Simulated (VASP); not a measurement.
# Si (P6_3/mmc) in VASP: phonons with PBE

Aim: the phonons of Si with PBE.

All numbers are computed with VASP 6.6.1; they aren't measurements. Logs are shortened: lines on timing, memory, paths and dates and some standing lists are left out, and cuts for length are marked.

### Step 1. The structure

The structure is hexagonal, space group P6_3/mmc (No. 194). Conventional cell: a = 3.851 Å, b = 3.851 Å, c = 6.365 Å, α = 90.00°, β = 90.00°, γ = 120.00°. Around Si (site symmetry 3m) lie 4 Si at 2.36 to 2.38 Å.

This isn't the form of Si at room conditions, which is diamond.

### Step 2. Phonons, PBE

Contents of INCAR:

```
SYSTEM = Si
  ALGO = Normal
  EDIFF = 1E-8
  ENCUT = 520
  GGA = PE
  IBRION = 8
  ISIF = 2
  ISMEAR = 0
  LASPH = .TRUE.
  LCHARG = .FALSE.
  LEPSILON = .TRUE.
  LREAL = .FALSE.
  LWAVE = .FALSE.
  NELM = 100
  NSW = 1
  PREC = Accurate
  SIGMA = 0.01
```

Contents of KPOINTS:

```
k-points
0
G
  12 12 4
  0 0 0
```

Contents of POSCAR:

```
Si
1.0
    3.8512806348      0.0000000000      0.0000000000
   -1.9256403174      3.3353068669      0.0000000000
    0.0000000000      0.0000000000      6.3650227274
Si
4
Direct
    0.3333333333      0.6666666667      0.0629309403
    0.6666666667      0.3333333333      0.5629309403
    0.3333333333      0.6666666667      0.4370690597
    0.6666666667      0.3333333333      0.9370690597
```

Potentials or basis: VASP PAW PBE potentials, release 64 (Si).

Command:

```bash
cat potpaw_PBE.64/Si/POTCAR > POTCAR
mpirun -np 1 vasp_std > vasp.out
```

OUTCAR:

```text
SYSTEM = Si
   EDIFF = 1E-8
   ENCUT = 520
   GGA = PE
   IBRION = 8
   ISIF = 2
   ISMEAR = 0
   LASPH = .TRUE.
   LEPSILON = .TRUE.
   LREAL = .FALSE.
   NELM = 100
   NSW = 1
   PREC = Accurate

 ion  position               nearest neighbor table
   1  0.333  0.667  0.063-   4 2.36   4 2.36   4 2.36   3 2.38
   2  0.667  0.333  0.563-   3 2.36   3 2.36   3 2.36   4 2.38
   3  0.333  0.667  0.437-   2 2.36   2 2.36   2 2.36   1 2.38
   4  0.667  0.333  0.937-   1 2.36   1 2.36   1 2.36   2 2.38

  LATTYP: Found a hexagonal cell.
 ALAT       =     3.8512806348
 C/A-ratio  =     1.6527029139

  Lattice vectors:

 A1 = (   3.8512806348,   0.0000000000,   0.0000000000)
 A2 = (  -1.9256403174,   3.3353068669,   0.0000000000)
 A3 = (   0.0000000000,   0.0000000000,   6.3650227274)

Analysis of symmetry for initial positions (statically):
=====================================================================
 Subroutine PRICEL returns:
 Original cell was already a primitive cell.

 Routine SETGRP: Setting up the symmetry group for a
 hexagonal supercell.

 Subroutine GETGRP returns: Found 24 space group operations
 (whereof 12 operations were pure point group operations)
 out of a pool of 24 trial point group operations.

The static configuration has the point symmetry D_3d.
 The point group associated with its full space group is D_6h.

Analysis of symmetry for dynamics (positions and initial velocities):
[... 658 lines left out ...]
    2     0.00000    -0.00000     0.00000
    3     0.00000     0.00000     0.00000

 INTERNAL STRAIN TENSOR FOR ION    4 for displacements in x,y,z  (eV/Angst):
          X           Y           Z          XY          YZ          ZX
  --------------------------------------------------------------------------------
  x     0.00000     0.00000     0.00000     7.30574     0.00000     6.20102
  y     7.30574    -7.30574     0.00000     0.00000     5.79570    -0.00000
  z     5.40684     5.40684    -9.63350     0.00000     0.00000     0.00000

 SECOND DERIVATIVES (NOT SYMMETRIZED)
 ------------------------------------
               1X          1Y          1Z          2X          2Y          2Z          3X          3Y          3Z          4X          4Y          4Z
  1X   -12.614541    0.000000    0.000000   -0.208649    0.000000    0.000000    0.757060    0.000000    0.000000   12.066131    0.000000    0.000000
  1Y     0.000000  -12.614541    0.000000    0.000000   -0.208649    0.000000    0.000000    0.757060    0.000000    0.000000   12.066131    0.000000
  1Z     0.000000    0.000000  -14.089296    0.000000    0.000000    1.329520    0.000000   -0.000000    6.999988    0.000000    0.000000    5.759788
  2X    -0.208649    0.000000    0.000000  -12.614541    0.000000    0.000000   12.066131    0.000000    0.000000    0.757060    0.000000    0.000000
  2Y     0.000000   -0.208649   -0.000000    0.000000  -12.614541   -0.000000    0.000000   12.066131    0.000000    0.000000    0.757060    0.000000
  2Z     0.000000    0.000000    1.329520    0.000000   -0.000000  -14.089296    0.000000    0.000000    5.759788    0.000000    0.000000    6.999988
  3X     0.757060    0.000000    0.000000   12.066131    0.000000    0.000000  -12.614541    0.000000    0.000000   -0.208649    0.000000    0.000000
  3Y     0.000000    0.757060    0.000000    0.000000   12.066131    0.000000    0.000000  -12.614541   -0.000000    0.000000   -0.208649   -0.000000
  3Z     0.000000    0.000000    6.999988    0.000000    0.000000    5.759788    0.000000   -0.000000  -14.089296    0.000000    0.000000    1.329520
  4X    12.066131    0.000000    0.000000    0.757060    0.000000    0.000000   -0.208649    0.000000    0.000000  -12.614541    0.000000    0.000000
  4Y     0.000000   12.066131    0.000000    0.000000    0.757060    0.000000    0.000000   -0.208649    0.000000    0.000000  -12.614541    0.000000
  4Z     0.000000    0.000000    5.759788    0.000000   -0.000000    6.999988    0.000000    0.000000    1.329520    0.000000    0.000000  -14.089296

 Eigenvectors and eigenvalues of the dynamical matrix
 ----------------------------------------------------

   1 f  =   14.939173 THz    93.865592 2PiTHz  498.317169 cm-1    61.783427 meV
             X         Y         Z           dx          dy          dz
     -0.000000  2.223538  0.400557    -0.000002    0.500000   -0.000000
      1.925640  1.111769  3.583068    -0.000002    0.500000   -0.000000
     -0.000000  2.223538  2.781954     0.000002   -0.500000    0.000000
      1.925640  1.111769  5.964466     0.000002   -0.500000    0.000000
[... 57 lines left out ...]
  10 f  =    0.000000 THz     0.000001 2PiTHz    0.000006 cm-1     0.000001 meV
             X         Y         Z           dx          dy          dz
     -0.000000  2.223538  0.400557    -0.051797   -0.496874   -0.020807
      1.925640  1.111769  3.583068    -0.051797   -0.496874   -0.020807
     -0.000000  2.223538  2.781954    -0.051797   -0.496874   -0.020807
      1.925640  1.111769  5.964466    -0.051797   -0.496874   -0.020807

  11 f/i=    0.000000 THz     0.000001 2PiTHz    0.000004 cm-1     0.000000 meV
             X         Y         Z           dx          dy          dz
     -0.000000  2.223538  0.400557    -0.338414    0.050546   -0.364584
      1.925640  1.111769  3.583068    -0.338414    0.050546   -0.364584
     -0.000000  2.223538  2.781954    -0.338414    0.050546   -0.364584
      1.925640  1.111769  5.964466    -0.338414    0.050546   -0.364584

  12 f/i=    0.000000 THz     0.000001 2PiTHz    0.000005 cm-1     0.000001 meV
             X         Y         Z           dx          dy          dz
     -0.000000  2.223538  0.400557     0.364408   -0.023686   -0.341534
      1.925640  1.111769  3.583068     0.364408   -0.023686   -0.341534
     -0.000000  2.223538  2.781954     0.364408   -0.023686   -0.341534
      1.925640  1.111769  5.964466     0.364408   -0.023686   -0.341534

--------------------------------------------------------------------------------------------------------

 MACROSCOPIC STATIC DIELECTRIC TENSOR IONIC CONTRIBUTION
 ------------------------------------------------------
           0.000000     0.000000    -0.000000
           0.000000     0.000000    -0.000000
          -0.000000    -0.000000     0.000000
 ------------------------------------------------------

 ELASTIC MODULI CONTR FROM IONIC RELAXATION (kBar)
 Direction    XX          YY          ZZ          XY          YZ          ZX
 --------------------------------------------------------------------------------
 XX        -266.2082     86.6219    159.9868     -0.0000     -0.0000      0.0000
 YY          86.6219   -266.2082    159.9868      0.0000     -0.0000     -0.0000
 ZZ         159.9868    159.9868   -285.0527      0.0000     -0.0000      0.0000
 XY          -0.0000      0.0000      0.0000   -176.4151      0.0000     -0.0000
 YZ           0.0000     -0.0000     -0.0000      0.0000   -102.6633      0.0000
 ZX           0.0000     -0.0000      0.0000     -0.0000      0.0000   -117.5247
 --------------------------------------------------------------------------------

 PIEZOELECTRIC TENSOR IONIC CONTR  for field in x, y, z        (C/m^2)
          XX          YY          ZZ          XY          YZ          ZX
  --------------------------------------------------------------------------------
  x    -0.00000     0.00000    -0.00000     0.00000    -0.00000    -0.00000
  y    -0.00000    -0.00000     0.00000    -0.00000     0.00000    -0.00000
  z     0.00000    -0.00000     0.00000    -0.00000     0.00000     0.00000
```

OSZICAR:

```text
N       E                     dE             d eps       ncg     rms          rms(c)
DAV:   1     0.323494815354E+02    0.32349E+02   -0.61641E+03  1368   0.109E+03
DAV:   2    -0.196541611902E+02   -0.52004E+02   -0.47343E+02  1892   0.141E+02
DAV:   3    -0.219564470138E+02   -0.23023E+01   -0.22731E+01  1748   0.292E+01
[... 175 lines left out ...]
RMM:   9    -0.245357466163E-01   -0.10123E-05   -0.30520E-07  2841   0.417E-04    0.404E-05
RMM:  10    -0.245355500886E-01    0.19653E-06   -0.21145E-09  2984   0.997E-05    0.243E-05
RMM:  11    -0.245355702337E-01   -0.20145E-07   -0.80299E-08  2847   0.788E-05    0.432E-06
RMM:  12    -0.245355806078E-01   -0.10374E-07   -0.97333E-08  3126   0.218E-05    0.236E-06
RMM:  13    -0.245355763349E-01    0.42729E-08   -0.53284E-08  2883   0.162E-05    0.724E-07
 Linear response finished
```

Run time: 15 min. Hardware: 1 thread of Intel Xeon Platinum 8259CL at 2.50GHz (Skylake/Cascade Lake), shared host; peak memory 0.67 GiB.

What came out:

```yaml
Electronic_dielectric_tensor_diagonal: 12.76, 12.76, 13.36
Born_charges_mean_of_the_diagonal: Si +0.00 e
Highest_phonon_frequency_at_Γ: 498 cm⁻¹
```

Phonon frequencies in cm⁻¹ (negative: imaginary):
| q point | frequencies |
| --- | --- |
| (0.000, 0.000, 0.000) | 0 0 0 103 103 371 402 479 479 497 498 498 |

Electronic dielectric tensor:
```
12.76  0.00  0.00
 0.00 12.76  0.00
 0.00  0.00 13.36
```

Born effective charge tensors (e):
atom 1, Si
```
0.00 0.00 0.00
0.00 0.00 0.00
0.00 0.00 0.00
```
atom 2, Si
```
0.00 0.00 0.00
0.00 0.00 0.00
0.00 0.00 0.00
```
atom 3, Si
```
0.00 0.00 0.00
0.00 0.00 0.00
0.00 0.00 0.00
```
atom 4, Si
```
0.00 0.00 0.00
0.00 0.00 0.00
0.00 0.00 0.00
```
